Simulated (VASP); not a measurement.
# Ru (P6_3/mmc) in VASP: relaxation of cell and atoms with PBE

Aim: the relaxation of cell and atoms of Ru with PBE.

Program: VASP 6.6.1. These are calculated values, not measurements. Logs are shortened: lines on timing, memory, paths and dates and some standing lists are left out, and cuts for length are marked.

## (1) The cell of the first run

It takes space group P6_3/mmc (No. 194, hexagonal). Conventional cell: a = 2.720 Å, b = 2.720 Å, c = 4.296 Å, α = 90.00°, β = 90.00°, γ = 120.00°. Ru (site symmetry -6m2) has 12 Ru at 2.66 to 2.72 Å within 3.5 Å.

## (2) Relaxation of cell and atoms, PBE

Input file INCAR:

```
SYSTEM = Ru
PREC = Accurate ; ENCUT = 500
EDIFF = 1E-7 ; ISMEAR = -1
SIGMA = 0.15 ; LREAL = .FALSE.
LASPH = .TRUE. ; NELM = 120
ALGO = Normal ; ISIF = 3
LWAVE = .FALSE. ; LCHARG = .FALSE.
GGA = PE ; IBRION = 2
NSW = 80 ; EDIFFG = -0.001
GGA_COMPAT = .FALSE. ; NELMIN = 4
```

Input file KPOINTS:

```
regular mesh
0
G
  15 15 8
  0 0 0
```

Input file POSCAR:

```
Ru
1.0
    2.7200332037      0.0000000000      0.0000000000
   -1.3600166018      2.3556178535      0.0000000000
    0.0000000000      0.0000000000      4.2956611061
Ru
2
Direct
    0.3333333333      0.6666666667      0.2500000000
    0.6666666667      0.3333333333      0.7500000000
```

Potentials or basis: VASP PAW PBE potentials, release 64 (Ru_pv).

The run is started by

```
$ cat potpaw_PBE.64/Ru_pv/POTCAR > POTCAR
$ mpirun -np 1 vasp_std > vasp.out
```

OUTCAR:

```text
SYSTEM = Ru
   PREC = Accurate
   ENCUT = 500
   EDIFF = 1E-7
   ISMEAR = -1
   LREAL = .FALSE.
   LASPH = .TRUE.
   NELM = 120
   ISIF = 3
   GGA = PE
   IBRION = 2
   NSW = 80
   EDIFFG = -0.001
   NELMIN = 4

 ion  position               nearest neighbor table
   1  0.333  0.667  0.250-   2 2.66   2 2.66   2 2.66   2 2.66   2 2.66   2 2.66
   2  0.667  0.333  0.750-   1 2.66   1 2.66   1 2.66   1 2.66   1 2.66   1 2.66

  LATTYP: Found a hexagonal cell.
 ALAT       =     2.7200332037
 C/A-ratio  =     1.5792678929

  Lattice vectors:

 A1 = (   2.7200332037,   0.0000000000,   0.0000000000)
 A2 = (  -1.3600166018,   2.3556178535,   0.0000000000)
 A3 = (   0.0000000000,   0.0000000000,   4.2956611061)

Analysis of symmetry for initial positions (statically):
=====================================================================
 Subroutine PRICEL returns:
 Original cell was already a primitive cell.

 Routine SETGRP: Setting up the symmetry group for a
 hexagonal supercell.

 Subroutine GETGRP returns: Found 24 space group operations
 (whereof 12 operations were pure point group operations)
 out of a pool of 24 trial point group operations.

The static configuration has the point symmetry D_3d.
 The point group associated with its full space group is D_6h.

Analysis of symmetry for dynamics (positions and initial velocities):
=====================================================================
 Subroutine PRICEL returns:
 Original cell was already a primitive cell.

 Routine SETGRP: Setting up the symmetry group for a
 hexagonal supercell.

 Subroutine GETGRP returns: Found 24 space group operations
 (whereof 12 operations were pure point group operations)
 out of a pool of 24 trial point group operations.

The dynamic configuration has the point symmetry D_3d.
 The point group associated with its full space group is D_6h.

 Subroutine INISYM returns: Found 24 space group operations
 (whereof 12 operations are pure point group operations),
 and found     1 'primitive' translations

----------------------------------------------------------------------------------------

                                     Primitive cell

  volume of cell :      27.5238

  direct lattice vectors                    reciprocal lattice vectors
     2.720033204  0.000000000  0.000000000     0.367642571  0.212258537  0.000000000
    -1.360016602  2.355617854  0.000000000     0.000000000  0.424517075  0.000000000
     0.000000000  0.000000000  4.295661106     0.000000000  0.000000000  0.232793038

  length of vectors
     2.720033204  2.720033204  4.295661106     0.424517075  0.424517075  0.232793038

  position of ions in fractional coordinates (direct lattice)
     0.333333333  0.666666667  0.250000000
     0.666666667  0.333333333  0.750000000

  ion indices of the primitive-cell ions
   primitive index   ion index
                 1           1
                 2           2

----------------------------------------------------------------------------------------

 KPOINTS: regular mesh

Automatic generation of k-mesh.
 Grid dimensions read from file:
 generate k-points for:   15   15    8

 Generating k-lattice:

  Cartesian coordinates                     Fractional coordinates (reciprocal lattice)
     0.024509505  0.014150569  0.000000000     0.066666667  0.000000000  0.000000000
     0.000000000  0.028301138  0.000000000     0.000000000  0.066666667  0.000000000
     0.000000000  0.000000000  0.029099130     0.000000000  0.000000000  0.125000000

  Length of vectors
     0.028301138  0.028301138  0.029099130

  Shift w.r.t. Gamma in fractional coordinates (k-lattice)
     0.000000000  0.000000000  0.000000000

 Subroutine IBZKPT returns following result:
 ===========================================

 Found    135 irreducible k-points:

 Following reciprocal coordinates:
            Coordinates               Weight
  0.000000  0.000000  0.000000      1.000000
  0.066667  0.000000  0.000000      6.000000
  0.133333  0.000000  0.000000      6.000000
  0.200000  0.000000  0.000000      6.000000
  0.266667  0.000000  0.000000      6.000000
  0.333333  0.000000  0.000000      6.000000
[... 16 lines left out ...]
  0.333333  0.200000  0.000000     12.000000
  0.400000  0.200000  0.000000      6.000000
 [... further k-points ...]
   k-points           NKPTS =    135   k-points in BZ     NKDIM =    135   number of bands    NBANDS=     18
   number of dos      NEDOS =    301   number of ions     NIONS =      2
   total plane-waves  NPLWV =  12800
   dimension x,y,z NGX =    20 NGY =   20 NGZ =   32
   dimension x,y,z NGXF=    40 NGYF=   40 NGZF=   64
   ions per type =               2
   NGX,Y,Z   is equivalent  to a cutoff of  12.22, 12.22, 12.38 a.u.
   NGXF,Y,Z  is equivalent  to a cutoff of  24.45, 24.45, 24.77 a.u.
 SYSTEM =  Ru
   PREC   = accura    normal or accurate (medium, high low for compatibility)
   ISTART =      0    job   : 0-new  1-cont  2-samecut
   ICHARG =      2    charge: 1-file 2-atom 10-const
   ISPIN  =      1    spin polarized calculation?
   LNONCOLLINEAR =      F non collinear calculations
   LSORBIT =      F    spin-orbit coupling
   LASPH  =      T    aspherical Exc in radial PAW
   ENCUT  =  500.0 eV  36.75 Ry    6.06 a.u.   4.96  4.96  7.83*2*pi/ulx,y,z
   NELM   =    120;   NELMIN=  4; NELMDL= -5     # of ELM steps
   EDIFF  = 0.1E-06   stopping-criterion for ELM
   LREAL  =      F    real-space projection
   EDIFFG = -.1E-02   stopping-criterion for IOM
   NSW    =     80    number of steps for IOM
   IBRION =      2    ionic relax: 0-MD 1-quasi-New 2-CG
   NFREE  =      1    steps in history (QN), initial steepest desc. (CG)
   ISIF   =      3    stress and relaxation
   ISYM   =      2    0-nonsym 1-usesym 2-fastsym
   POTIM  = 0.5000    time-step for ionic-motion
   TEBEG  =    0.0;   TEEND  =   0.0 temperature during run
   PSTRESS=    0.0 pullay stress
   NELECT =      28.0000    total number of electrons
   NUPDOWN=      -1.0000    fix difference up-down
   EMIN   =  10.00;   EMAX   =-10.00  energy-range for DOS
   EFERMI =   0.00;   METHOD = LEGACY
   ISMEAR =    -1;   SIGMA  =   0.15  broadening in eV -4-tet -1-fermi 0-gaus
   EFERMI_NEDOS =   21; number of points for ismear=-14 and -15
   IALGO  =     38    algorithm
   IMIX   =      4    mixing-type and parameters
     AMIX     =   0.40;   BMIX     =  1.00
     AMIX_MAG =   1.60;   BMIX_MAG =  1.00
  volume/ion in A,a.u.               =      13.76        92.87
  Fermi-wavevector in a.u.,A,eV,Ry     =   1.646485  3.111406 36.884216  2.710913
  Thomas-Fermi vector in A             =   2.736105
   LORBIT       =      0    0 simple, 1 ext, 2 COOP (PROOUT), +10 PAW based schemes
   GGA     = PE    functional components
   LHFCALC =     F    Hartree Fock is set to
   AEXX    =    0.0000 exact exchange contribution
   IVDW    =     0    specifies the selected vdW correction
   LEPSILON=     F    determine dielectric tensor
   LRPA    =     F    only Hartree local field effects (RPA)
 conjugate gradient relaxation of ions
 non-spin polarized calculation
  energy-cutoff  :      500.00
  volume of cell :       27.52
 maximum number of plane-waves:       732
 NGX is ok and might be reduce to    20
   NGX =  9   NGY =  9   NGZ = 15

--------------------------------------- Ionic step        1  -------------------------------------------

 number of electron      28.0000013 magnetization

 Free energy of the ion-electron system (eV)
  ---------------------------------------------------
  ext. energy  EPLUGINS =         0.00000000
  ---------------------------------------------------
  free energy    TOTEN  =       -18.53324354 eV

  energy without entropy =      -18.40848450  energy(sigma->0) =      -18.47086402

------------------------ aborting loop because EDIFF is reached ----------------------------------------

  FORCE on cell =-STRESS in cart. coord.  units (eV):
  Direction    XX          YY          ZZ          XY          YZ          ZX
  --------------------------------------------------------------------------------------
  -------------------------------------------------------------------------------------
  Total        0.0939744      0.0939744      0.0682966      0.0000000      0.0000000     -0.0000000
  in kB        5.4702968      5.4702968      3.9755836      0.0000000      0.0000000     -0.0000000
  external PRESSURE =       4.9720591 kB  Pullay stress =       0.0000000 kB
[... 165 lines left out ...]
  energy  without entropy=      -18.4082246018  energy(sigma->0) =      -18.47076939

--------------------------------------- Ionic step        6  -------------------------------------------

 number of electron      28.0000013 magnetization

 Free energy of the ion-electron system (eV)
  ---------------------------------------------------
  ext. energy  EPLUGINS =         0.00000000
  ---------------------------------------------------
  free energy    TOTEN  =       -18.53331474 eV

  energy without entropy =      -18.40821858  energy(sigma->0) =      -18.47076666

 E-fermi :  12.5819     XC(G=0): -14.0250

 val. band max:       12.5488527135   @ k =   0.0000   0.0000   0.3750
 cond. band min:      12.5925198777   @ k =   0.0667   0.0000   0.3750
 fundamental gap:      0.0436671642
 Fermi energy:        12.5818643889

 k-point     1 :       0.0000    0.0000    0.0000
  band No.  band energies     occupation
      1     -31.0252      2.00000
      2     -30.1362      2.00000
      3     -30.1361      2.00000
      4     -29.9717      2.00000
      5     -29.9717      2.00000
      6     -29.9318      2.00000
[... 10 lines left out ...]
     17      13.7233      0.00099
     18      13.8703      0.00037
[... 466 lines left out ...]
      2     -30.5887      2.00000
      3     -30.4923      2.00000
      4     -30.4779      2.00000
      5     -30.2720      2.00000
      6     -30.2426      2.00000
[... 10 lines left out ...]
     17      17.8038      0.00000
     18      19.2314      0.00000

 [... further k-points ...]
[... 5 lines left out ...]
  --------------------------------------------------------------------------------------
  -------------------------------------------------------------------------------------
  Total       -0.0013401     -0.0013401     -0.0002606     -0.0000000      0.0000000      0.0000000
  in kB       -0.0778778     -0.0778778     -0.0151471     -0.0000000      0.0000000      0.0000000
  external PRESSURE =      -0.0569675 kB  Pullay stress =       0.0000000 kB
[... 17 lines left out ...]
  FREE ENERGIE OF THE ION-ELECTRON SYSTEM (eV)
  ---------------------------------------------------
  free  energy   TOTEN  =       -18.5333147430 eV

  energy  without entropy=      -18.4082185823  energy(sigma->0) =      -18.47076666

 reached required accuracy - stopping structural energy minimisation
```

It took 4.9 min on 1 thread of Intel Xeon 8481C, shared host; peak memory 0.18 GiB.

Results:

```yaml
Free_energy: -18.5333 eV
Relaxed_volume: 13.78 Å³/atom
Relaxed_cell: a = 2.722 Å, b = 2.722 Å, c = 4.297 Å, α = 90.00°, β = 90.00°, γ = 120.00°
Space_group_after_relaxing_to_0.1_Å: P6_3/mmc (No. 194)
Energy_gained_by_relaxing: 0.0 meV/atom
Ionic_steps: 6
Pressure_after_relaxing: 0.0 GPa
Band_gap_on_the_k_mesh: zero (bands 14 and 15 overlap by 3.00 eV)
```

Final structure:
```cif
data_structure
_symmetry_space_group_name_H-M 'P 1'
_symmetry_Int_Tables_number 1
_cell_length_a 2.7219
_cell_length_b 2.7219
_cell_length_c 4.2968
_cell_angle_alpha 90.000
_cell_angle_beta 90.000
_cell_angle_gamma 120.000
_cell_volume 27.57
loop_
_atom_site_label
_atom_site_type_symbol
_atom_site_fract_x
_atom_site_fract_y
_atom_site_fract_z
_atom_site_occupancy
Ru1 Ru 0.33333 0.66667 0.25000 1
Ru2 Ru 0.66667 0.33333 0.75000 1
```

Caveat: the highest band is partly filled, so the run has too few bands.

The gap in the log of VASP goes by the Fermi energy; the results here count the filled bands.